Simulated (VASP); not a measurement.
# Si (P6_3/mmc) in VASP: notebook

Si is run at these levels: PBEsol; tasks: single point, relaxation of cell and atoms.

Program: VASP 6.6.1. These are calculated values, not measurements. Logs are shortened: lines on timing, memory, paths and dates and some standing lists are left out, and cuts for length are marked.

## 1. The cell of the first run

It takes space group P6_3/mmc (No. 194, hexagonal). The conventional cell has a = 3.831 Å, b = 3.831 Å, c = 6.333 Å, α = 90.00°, β = 90.00°, γ = 120.00°. Within 3.1 Å of Si (site symmetry 3m) lie 4 Si at 2.35 to 2.37 Å.

## 2. Single point, PBEsol

The input, INCAR:

```
SYSTEM = Si
PREC = Accurate
ENCUT = 520
EDIFF = 1E-6
ISMEAR = 0
SIGMA = 0.1
LREAL = .FALSE.
LASPH = .TRUE.
NELM = 100
ALGO = Normal
ISIF = 2
LWAVE = .FALSE.
LCHARG = .FALSE.
GGA = PS
NBANDS = 16
```

The input, KPOINTS:

```
Automatic mesh
0
G
  6 6 4
  0 0 0
```

The input, POSCAR:

```
Si
1.0
    3.8313174605      0.0000000000      0.0000000000
   -1.9156587303      3.3180182508      0.0000000000
    0.0000000000      0.0000000000      6.3326220002
Si
4
Direct
    0.3333333300      0.6666666700      0.0630095000
    0.6666666700      0.3333333300      0.5630095000
    0.3333333300      0.6666666700      0.4369905000
    0.6666666700      0.3333333300      0.9369905000
```

Potentials or basis: VASP PAW PBE potentials, release 64 (Si).

On the command line:

```bash
$ cat potpaw_PBE.64/Si/POTCAR > POTCAR
$ mpirun -np 1 vasp_std > vasp.out
```

OUTCAR:

```text
SYSTEM = Si
   PREC = Accurate
   ENCUT = 520
   EDIFF = 1E-6
   ISMEAR = 0
   LREAL = .FALSE.
   LASPH = .TRUE.
   NELM = 100
   ISIF = 2
   GGA = PS

 ion  position               nearest neighbor table
   1  0.333  0.667  0.063-   4 2.35   4 2.35   4 2.35   3 2.37
   2  0.667  0.333  0.563-   3 2.35   3 2.35   3 2.35   4 2.37
   3  0.333  0.667  0.437-   2 2.35   2 2.35   2 2.35   1 2.37
   4  0.667  0.333  0.937-   1 2.35   1 2.35   1 2.35   2 2.37

  LATTYP: Found a hexagonal cell.
 ALAT       =     3.8313174605
 C/A-ratio  =     1.6528575524

  Lattice vectors:

 A1 = (   3.8313174605,   0.0000000000,   0.0000000000)
 A2 = (  -1.9156587303,   3.3180182508,   0.0000000000)
 A3 = (   0.0000000000,   0.0000000000,   6.3326220002)

Analysis of symmetry for initial positions (statically):
=====================================================================
 Subroutine PRICEL returns:
 Original cell was already a primitive cell.

 Routine SETGRP: Setting up the symmetry group for a
 hexagonal supercell.

 Subroutine GETGRP returns: Found 24 space group operations
 (whereof 12 operations were pure point group operations)
 out of a pool of 24 trial point group operations.

The static configuration has the point symmetry D_3d.
 The point group associated with its full space group is D_6h.

Analysis of symmetry for dynamics (positions and initial velocities):
=====================================================================
 Subroutine PRICEL returns:
 Original cell was already a primitive cell.

 Routine SETGRP: Setting up the symmetry group for a
 hexagonal supercell.

 Subroutine GETGRP returns: Found 24 space group operations
 (whereof 12 operations were pure point group operations)
 out of a pool of 24 trial point group operations.

The dynamic configuration has the point symmetry D_3d.
 The point group associated with its full space group is D_6h.

 Subroutine INISYM returns: Found 24 space group operations
 (whereof 12 operations are pure point group operations),
 and found     1 'primitive' translations

----------------------------------------------------------------------------------------

                                     Primitive cell

  volume of cell :      80.5027

  direct lattice vectors                    reciprocal lattice vectors
     3.831317461  0.000000000  0.000000000     0.261006823  0.150692360  0.000000000
    -1.915658730  3.318018251  0.000000000     0.000000000  0.301384720  0.000000000
     0.000000000  0.000000000  6.332622000     0.000000000  0.000000000  0.157912473

  length of vectors
     3.831317461  3.831317461  6.332622000     0.301384720  0.301384720  0.157912473

  position of ions in fractional coordinates (direct lattice)
     0.333333330  0.666666670  0.063009500
     0.666666670  0.333333330  0.563009500
     0.333333330  0.666666670  0.436990500
     0.666666670  0.333333330  0.936990500

  ion indices of the primitive-cell ions
   primitive index   ion index
                 1           1
                 2           2
                 3           3
                 4           4

----------------------------------------------------------------------------------------

 KPOINTS: Automatic mesh

Automatic generation of k-mesh.
 Grid dimensions read from file:
 generate k-points for:    6    6    4

 Generating k-lattice:

  Cartesian coordinates                     Fractional coordinates (reciprocal lattice)
     0.043501137  0.025115393  0.000000000     0.166666667  0.000000000  0.000000000
     0.000000000  0.050230787  0.000000000     0.000000000  0.166666667  0.000000000
     0.000000000  0.000000000  0.039478118     0.000000000  0.000000000  0.250000000

  Length of vectors
     0.050230787  0.050230787  0.039478118

  Shift w.r.t. Gamma in fractional coordinates (k-lattice)
     0.000000000  0.000000000  0.000000000

 Subroutine IBZKPT returns following result:
 ===========================================

 Found     21 irreducible k-points:

 Following reciprocal coordinates:
            Coordinates               Weight
  0.000000  0.000000  0.000000      1.000000
  0.166667 -0.000000  0.000000      6.000000
  0.333333 -0.000000  0.000000      6.000000
  0.500000 -0.000000  0.000000      3.000000
  0.166667  0.166667  0.000000      6.000000
  0.333333  0.166667  0.000000     12.000000
[... 13 lines left out ...]
  0.333333  0.166667  0.500000     12.000000
  0.333333  0.333333  0.500000      2.000000
   k-points           NKPTS =     21   k-points in BZ     NKDIM =     21   number of bands    NBANDS=     16
   number of dos      NEDOS =    301   number of ions     NIONS =      4
   total plane-waves  NPLWV =  37632
   dimension x,y,z NGX =    28 NGY =   28 NGZ =   48
   dimension x,y,z NGXF=    56 NGYF=   56 NGZF=   96
   ions per type =               4
   NGX,Y,Z   is equivalent  to a cutoff of  12.15, 12.15, 12.60 a.u.
   NGXF,Y,Z  is equivalent  to a cutoff of  24.30, 24.30, 25.20 a.u.
 SYSTEM =  Si
   PREC   = accura    normal or accurate (medium, high low for compatibility)
   ISTART =      0    job   : 0-new  1-cont  2-samecut
   ICHARG =      2    charge: 1-file 2-atom 10-const
   ISPIN  =      1    spin polarized calculation?
   LNONCOLLINEAR =      F non collinear calculations
   LSORBIT =      F    spin-orbit coupling
   LASPH  =      T    aspherical Exc in radial PAW
   ENCUT  =  520.0 eV  38.22 Ry    6.18 a.u.   7.12  7.12 11.77*2*pi/ulx,y,z
   NELM   =    100;   NELMIN=  2; NELMDL= -5     # of ELM steps
   EDIFF  = 0.1E-05   stopping-criterion for ELM
   LREAL  =      F    real-space projection
   EDIFFG = 0.1E-04   stopping-criterion for IOM
   NSW    =      0    number of steps for IOM
   IBRION =     -1    ionic relax: 0-MD 1-quasi-New 2-CG
   NFREE  =      0    steps in history (QN), initial steepest desc. (CG)
   ISIF   =      2    stress and relaxation
   ISYM   =      2    0-nonsym 1-usesym 2-fastsym
   POTIM  = 0.5000    time-step for ionic-motion
   TEBEG  =    0.0;   TEEND  =   0.0 temperature during run
   PSTRESS=    0.0 pullay stress
   NELECT =      16.0000    total number of electrons
   NUPDOWN=      -1.0000    fix difference up-down
   EMIN   =  10.00;   EMAX   =-10.00  energy-range for DOS
   EFERMI =   0.00;   METHOD = LEGACY
   ISMEAR =     0;   SIGMA  =   0.10  broadening in eV -4-tet -1-fermi 0-gaus
   EFERMI_NEDOS =   21; number of points for ismear=-14 and -15
   IALGO  =     38    algorithm
   IMIX   =      4    mixing-type and parameters
     AMIX     =   0.40;   BMIX     =  1.00
     AMIX_MAG =   1.60;   BMIX_MAG =  1.00
  volume/ion in A,a.u.               =      20.13       135.81
  Fermi-wavevector in a.u.,A,eV,Ry     =   0.955384  1.805414 12.418837  0.912759
  Thomas-Fermi vector in A             =   2.084217
   LORBIT       =      0    0 simple, 1 ext, 2 COOP (PROOUT), +10 PAW based schemes
   GGA     = PS    functional components
   LHFCALC =     F    Hartree Fock is set to
   AEXX    =    0.0000 exact exchange contribution
   IVDW    =     0    specifies the selected vdW correction
   LEPSILON=     F    determine dielectric tensor
   LRPA    =     F    only Hartree local field effects (RPA)
 non-spin polarized calculation
 Gauss-broadening in eV      SIGMA  =   0.10
  energy-cutoff  :      520.00
  volume of cell :       80.50
 maximum number of plane-waves:      2208
   NGX = 15   NGY = 15   NGZ = 23

 number of electron      15.9999999 magnetization

 Free energy of the ion-electron system (eV)
  ---------------------------------------------------
  ext. energy  EPLUGINS =         0.00000000
  ---------------------------------------------------
  free energy    TOTEN  =       -22.92056601 eV

  energy without entropy =      -22.92034571  energy(sigma->0) =      -22.92045586

 E-fermi :   6.1420     XC(G=0):  -9.5263

 val. band max:        6.0008718779   @ k =   0.0000   0.0000   0.0000
 cond. band min:       6.2949364781   @ k =   0.5000  -0.0000   0.0000
 fundamental gap:      0.2940646002
 Fermi energy:         6.1420375822

 k-point     1 :       0.0000    0.0000    0.0000
  band No.  band energies     occupation
      1      -6.2282      2.00000
      2      -3.9265      2.00000
      3      -1.2676      2.00000
      4       4.4704      2.00000
      5       4.4704      2.00000
      6       5.6424      2.00000
[... 8 lines left out ...]
     15      10.1226      0.00000
     16      11.8570      0.00000

 k-point     2 :       0.1667   -0.0000    0.0000
  band No.  band energies     occupation
      1      -5.9056      2.00000
      2      -3.5973      2.00000
      3      -1.1137      2.00000
      4       2.5681      2.00000
      5       3.9164      2.00000
      6       4.1421      2.00000
[... 8 lines left out ...]
     15      11.2587      0.00000
     16      11.5860      0.00000

 k-point     3 :       0.3333   -0.0000    0.0000
  band No.  band energies     occupation
      1      -4.9841      2.00000
      2      -2.6486      2.00000
      3      -1.3734      2.00000
      4       1.0311      2.00000
      5       1.5906      2.00000
      6       3.1937      2.00000
[... 8 lines left out ...]
     15      12.8794      0.00000
     16      13.0354      0.00000

 k-point     4 :       0.5000   -0.0000    0.0000
  band No.  band energies     occupation
      1      -4.0298      2.00000
      2      -2.4669      2.00000
      3      -1.6349      2.00000
      4       0.0041      2.00000
      5       1.2832      2.00000
      6       2.9200      2.00000
[... 8 lines left out ...]
     15      12.3803      0.00000
     16      13.9772      0.00000
[... 267 lines left out ...]
 k-point    19 :       0.1667    0.1667    0.5000
  band No.  band energies     occupation
      1      -4.4988      2.00000
      2      -4.4988      2.00000
      3       0.7601      2.00000
      4       0.7601      2.00000
      5       3.1724      2.00000
      6       3.1724      2.00000
[... 8 lines left out ...]
     15      11.5040      0.00000
     16      11.5040      0.00000

 k-point    20 :       0.3333    0.1667    0.5000
  band No.  band energies     occupation
      1      -3.4366      2.00000
      2      -3.4366      2.00000
      3      -0.8774      2.00000
      4      -0.8774      2.00000
      5       2.3544      2.00000
      6       2.3544      2.00000
[... 8 lines left out ...]
     15      12.6925      0.00000
     16      12.6925      0.00000

 k-point    21 :       0.3333    0.3333    0.5000
  band No.  band energies     occupation
      1      -2.7643      2.00000
      2      -2.7643      2.00000
      3      -1.4424      2.00000
      4      -1.4424      2.00000
      5       1.4550      2.00000
      6       1.4550      2.00000
[... 8 lines left out ...]
     15      12.2019      0.00000
     16      12.2019      0.00000

------------------------ aborting loop because EDIFF is reached ----------------------------------------

  FORCE on cell =-STRESS in cart. coord.  units (eV):
  Direction    XX          YY          ZZ          XY          YZ          ZX
  --------------------------------------------------------------------------------------
  -------------------------------------------------------------------------------------
  Total       -0.1035731     -0.1035731     -0.2063985      0.0000000      0.0000000      0.0000000
  in kB       -2.0613281     -2.0613281     -4.1077754      0.0000000      0.0000000      0.0000000
  external PRESSURE =      -2.7434772 kB  Pullay stress =       0.0000000 kB

 VOLUME and BASIS-vectors are now :
 -----------------------------------------------------------------------------
  energy-cutoff  :      520.00
  volume of cell :       80.50
      direct lattice vectors                 reciprocal lattice vectors
     3.831317461  0.000000000  0.000000000     0.261006823  0.150692360  0.000000000
    -1.915658730  3.318018251  0.000000000     0.000000000  0.301384720  0.000000000
     0.000000000  0.000000000  6.332622000     0.000000000  0.000000000  0.157912473

 POSITION                                       TOTAL-FORCE (eV/Angst)
 -----------------------------------------------------------------------------------
     -0.00000      2.21201      0.39902        -0.000000      0.000000     -0.016211
      1.91566      1.10601      3.56533         0.000000     -0.000000     -0.016211
     -0.00000      2.21201      2.76730        -0.000000      0.000000      0.016211
      1.91566      1.10601      5.93361         0.000000     -0.000000      0.016211
 -----------------------------------------------------------------------------------
    total drift:                                0.000001     -0.000000      0.000000

  FREE ENERGIE OF THE ION-ELECTRON SYSTEM (eV)
  ---------------------------------------------------
  free  energy   TOTEN  =       -22.9205660069 eV

  energy  without entropy=      -22.9203457138  energy(sigma->0) =      -22.92045586
```

It took 31 s on 1 thread of AMD EPYC 7R13, shared host; peak memory 0.15 GiB.

What came out:

- Free energy: -22.9206 eV
- Pressure: -0.3 GPa
- Largest force: 0.016 eV/Å
- Band gap on the k mesh: 0.29 eV, indirect (least direct gap 0.95 eV)

Forces in eV/Å, atoms in the order of the input:
```
Si   0.000  0.000 -0.016
Si   0.000  0.000 -0.016
Si   0.000  0.000  0.016
Si   0.000  0.000  0.016
```

Caveat: the PAW data sets were made with another functional, which shifts forces and pressure a little.

## 3. Relaxation of cell and atoms, PBEsol

The input, INCAR:

```
PREC = Accurate
ENCUT = 600
EDIFF = 1E-6
ISMEAR = 0
SIGMA = 0.1
LREAL = F
LASPH = T
NELM = 60
ALGO = Normal
ISIF = 3
LWAVE = F
LCHARG = F
GGA = PS
IBRION = 2
NSW = 90
EDIFFG = -0.04
```

The input, KPOINTS:

```
Automatic mesh
0
Gamma
  9 9 4
```

The input, POSCAR:

```
Si
1.0
    2.7191651122      0.0000000000      0.0000000000
   -1.3595825561      2.3548660643      0.0000000000
    0.0000000000      0.0000000000      4.3931268371
Si
2
Direct
    0.3333333333      0.6666666667      0.2500000000
    0.6666666667      0.3333333333      0.7500000000
```

Potentials or basis: VASP PAW PBE potentials, release 64 (Si).

On the command line:

```bash
$ cat potpaw_PBE.64/Si/POTCAR > POTCAR
$ mpirun -np 1 vasp_std > vasp.out
```

Wall time 7.3 s (1 thread of Intel Xeon 6975P-C (Granite Rapids), shared host); peak memory 0.14 GiB.

It converged, with:

```yaml
Free_energy: -10.8444 eV
Relaxed_volume: 13.99 Å³/atom
Relaxed_cell: a = 2.688 Å, b = 2.688 Å, c = 4.471 Å, α = 90.00°, β = 90.00°, γ = 120.00°
Space_group_after_relaxing_to_0.05_Å: P6_3/mmc (No. 194)
Energy_gained_by_relaxing: 12.1 meV/atom
Ionic_steps: 4
Pressure_after_relaxing: -0.4 GPa
Band_gap_on_the_k_mesh: zero (band 4 reaches 19.26 eV, above the bottom of band 5 at 6.86 eV)
```

The path:
```
step  energy change (eV)  largest force (eV/Å)  pressure (GPa)  volume (Å³)
   1              0.0000                0.0000           -0.74        28.13
   2             -0.0052                0.0000            0.40        27.84
   3             -0.0241                0.0000           -0.34        27.98
   4             -0.0241                0.0000           -0.35        27.98
```

Final structure:
```
Si
1.0
     2.68827    0.00000    0.00000
    -1.34413    2.32811    0.00000
     0.00000    0.00000    4.47111
Si
2
Cartesian
  0.0000 1.5521 1.1178
  1.3441 0.7760 3.3533
```

Levels at points of the mesh, in eV from the Fermi level:
```
           k point  band 1  band 2  band 3  band 4  band 5  band 6  band 7  band 8
(0.00, 0.00, 0.00)  -14.96   -8.16   -7.46    8.49    8.49    9.84    9.84   11.03
(0.00, 0.00, 0.50)  -13.16  -13.16    0.76    0.76    9.89    9.89    9.89    9.89
```

Caveat: the PAW data sets were made with another functional, which shifts forces and pressure a little.

## 4. Single point, PBEsol

The input, INCAR:

```
PREC     = Accurate       # precision mode
ENCUT    = 520            # plane-wave cutoff, eV
EDIFF    = 1E-6           # SCF threshold, eV
ISMEAR   = 0              # smearing method
SIGMA    = 0.1            # smearing width, eV
LREAL    = F              # projectors in reciprocal space
LASPH    = T              # aspherical terms in the spheres
NELM     = 60             # most SCF steps
ALGO     = Normal         # electronic algorithm
ISIF     = 2              # what is computed and relaxed
LWAVE    = F              # write WAVECAR
LCHARG   = T              # write CHGCAR
GGA      = PS             # functional
LELF     = T              # ELF
LVHAR    = T            
NBANDS   = 11             # bands
```

The input, KPOINTS:

```
regular mesh
0
Gamma
  24 24 12
```

The input, POSCAR:

```
Si
1.0
    2.6650520173      0.0000000000      0.0000000000
   -1.3325260086      2.3080027494      0.0000000000
    0.0000000000      0.0000000000      4.5409228370
Si
2
Direct
    0.3333333333      0.6666666667      0.2500000000
    0.6666666667      0.3333333333      0.7500000000
```

On the command line:

```bash
$ cat potpaw_PBE.64/Si/POTCAR > POTCAR
$ mpirun -np 1 vasp_std > vasp.out
```

It took 29 s on 1 thread of Intel Xeon 6975P-C (Granite Rapids), shared host; peak memory 0.21 GiB.

It converged, with:

```yaml
Free_energy: -10.7500 eV
Pressure: 0.1 GPa
Band_gap_on_the_k_mesh: zero (band 4 reaches 19.73 eV, above the bottom of band 5 at 6.84 eV)
```

Levels at points of the mesh, in eV from the Fermi level:
```tsv
k point	band 2	band 3	band 4	band 5	band 6	band 7
(0.00, 0.00, 0.00)	-8.32	-7.39	9.13	9.13	10.37	10.37
(0.50, 0.00, 0.00)	-7.81	-1.99	-1.65	-1.53	-0.11	3.82
(0.00, 0.00, 0.50)	-13.05	0.48	0.48	10.47	10.47	10.47
(0.50, 0.00, 0.50)	-6.66	-6.09	-6.09	5.33	5.33	5.75
```

Caveat: the PAW data sets were made with another functional, which shifts forces and pressure a little.

## 5. Single point, PBEsol

The input, INCAR:

```
SYSTEM = Si
PREC = Accurate
ENCUT = 520
EDIFF = 1E-7
ISMEAR = 0
SIGMA = 0.1
LREAL = .False.
LASPH = .True.
NELM = 100
ALGO = Normal
ISIF = 2
LWAVE = .False.
LCHARG = .False.
GGA = PS
NBANDS = 11
```

The input, KPOINTS:

```
Automatic mesh
0
Gamma
  6 6 4
  0 0 0
```

The input, POSCAR:

```
Si
1.0
    2.7191651122      0.0000000000      0.0000000000
   -1.3595825561      2.3548660643      0.0000000000
    0.0000000000      0.0000000000      4.3931268371
Si
2
Direct
    0.3333333333      0.6666666667      0.2500000000
    0.6666666667      0.3333333333      0.7500000000
```

On the command line:

```bash
$ cat potpaw_PBE.64/Si/POTCAR > POTCAR
$ mpirun -np 1 vasp_std > vasp.out
```

It took 8.9 s on 1 thread of Intel Xeon 8259CL, shared host; peak memory 0.13 GiB.

The run converged. Its results:

| Item | Value |
| --- | --- |
| Free energy | -10.7332 eV |
| Pressure | 0.0 GPa |
| Band gap on the k mesh | zero (band 4 reaches 18.64 eV, above the bottom of band 5 at 6.79 eV) |

Stress tensor (GPa, compression positive):
```
-0.10  0.00  0.00
 0.00 -0.10  0.00
 0.00  0.00  0.17
```

Levels at points of the mesh, in eV from the Fermi level:
```csv
k point,band 1,band 2,band 3,band 4,band 5,band 6,band 7,band 8
"(0.00, 0.00, 0.00)",-14.92,-7.74,-7.29,7.93,7.93,9.39,9.39,11.55
"(0.50, 0.00, 0.00)",-8.80,-8.12,-1.87,-1.62,-1.27,-0.26,2.93,5.18
"(0.00, 0.00, 0.50)",-13.05,-13.05,1.33,1.33,9.39,9.39,9.39,9.39
"(0.50, 0.00, 0.50)",-6.98,-6.98,-6.31,-6.31,4.57,4.57,5.95,5.95
```

Caveat: the k points lie up to 0.44 Å⁻¹ apart; the PAW data sets were made with another functional, which shifts forces and pressure a little.

[end of part 1 of 2]
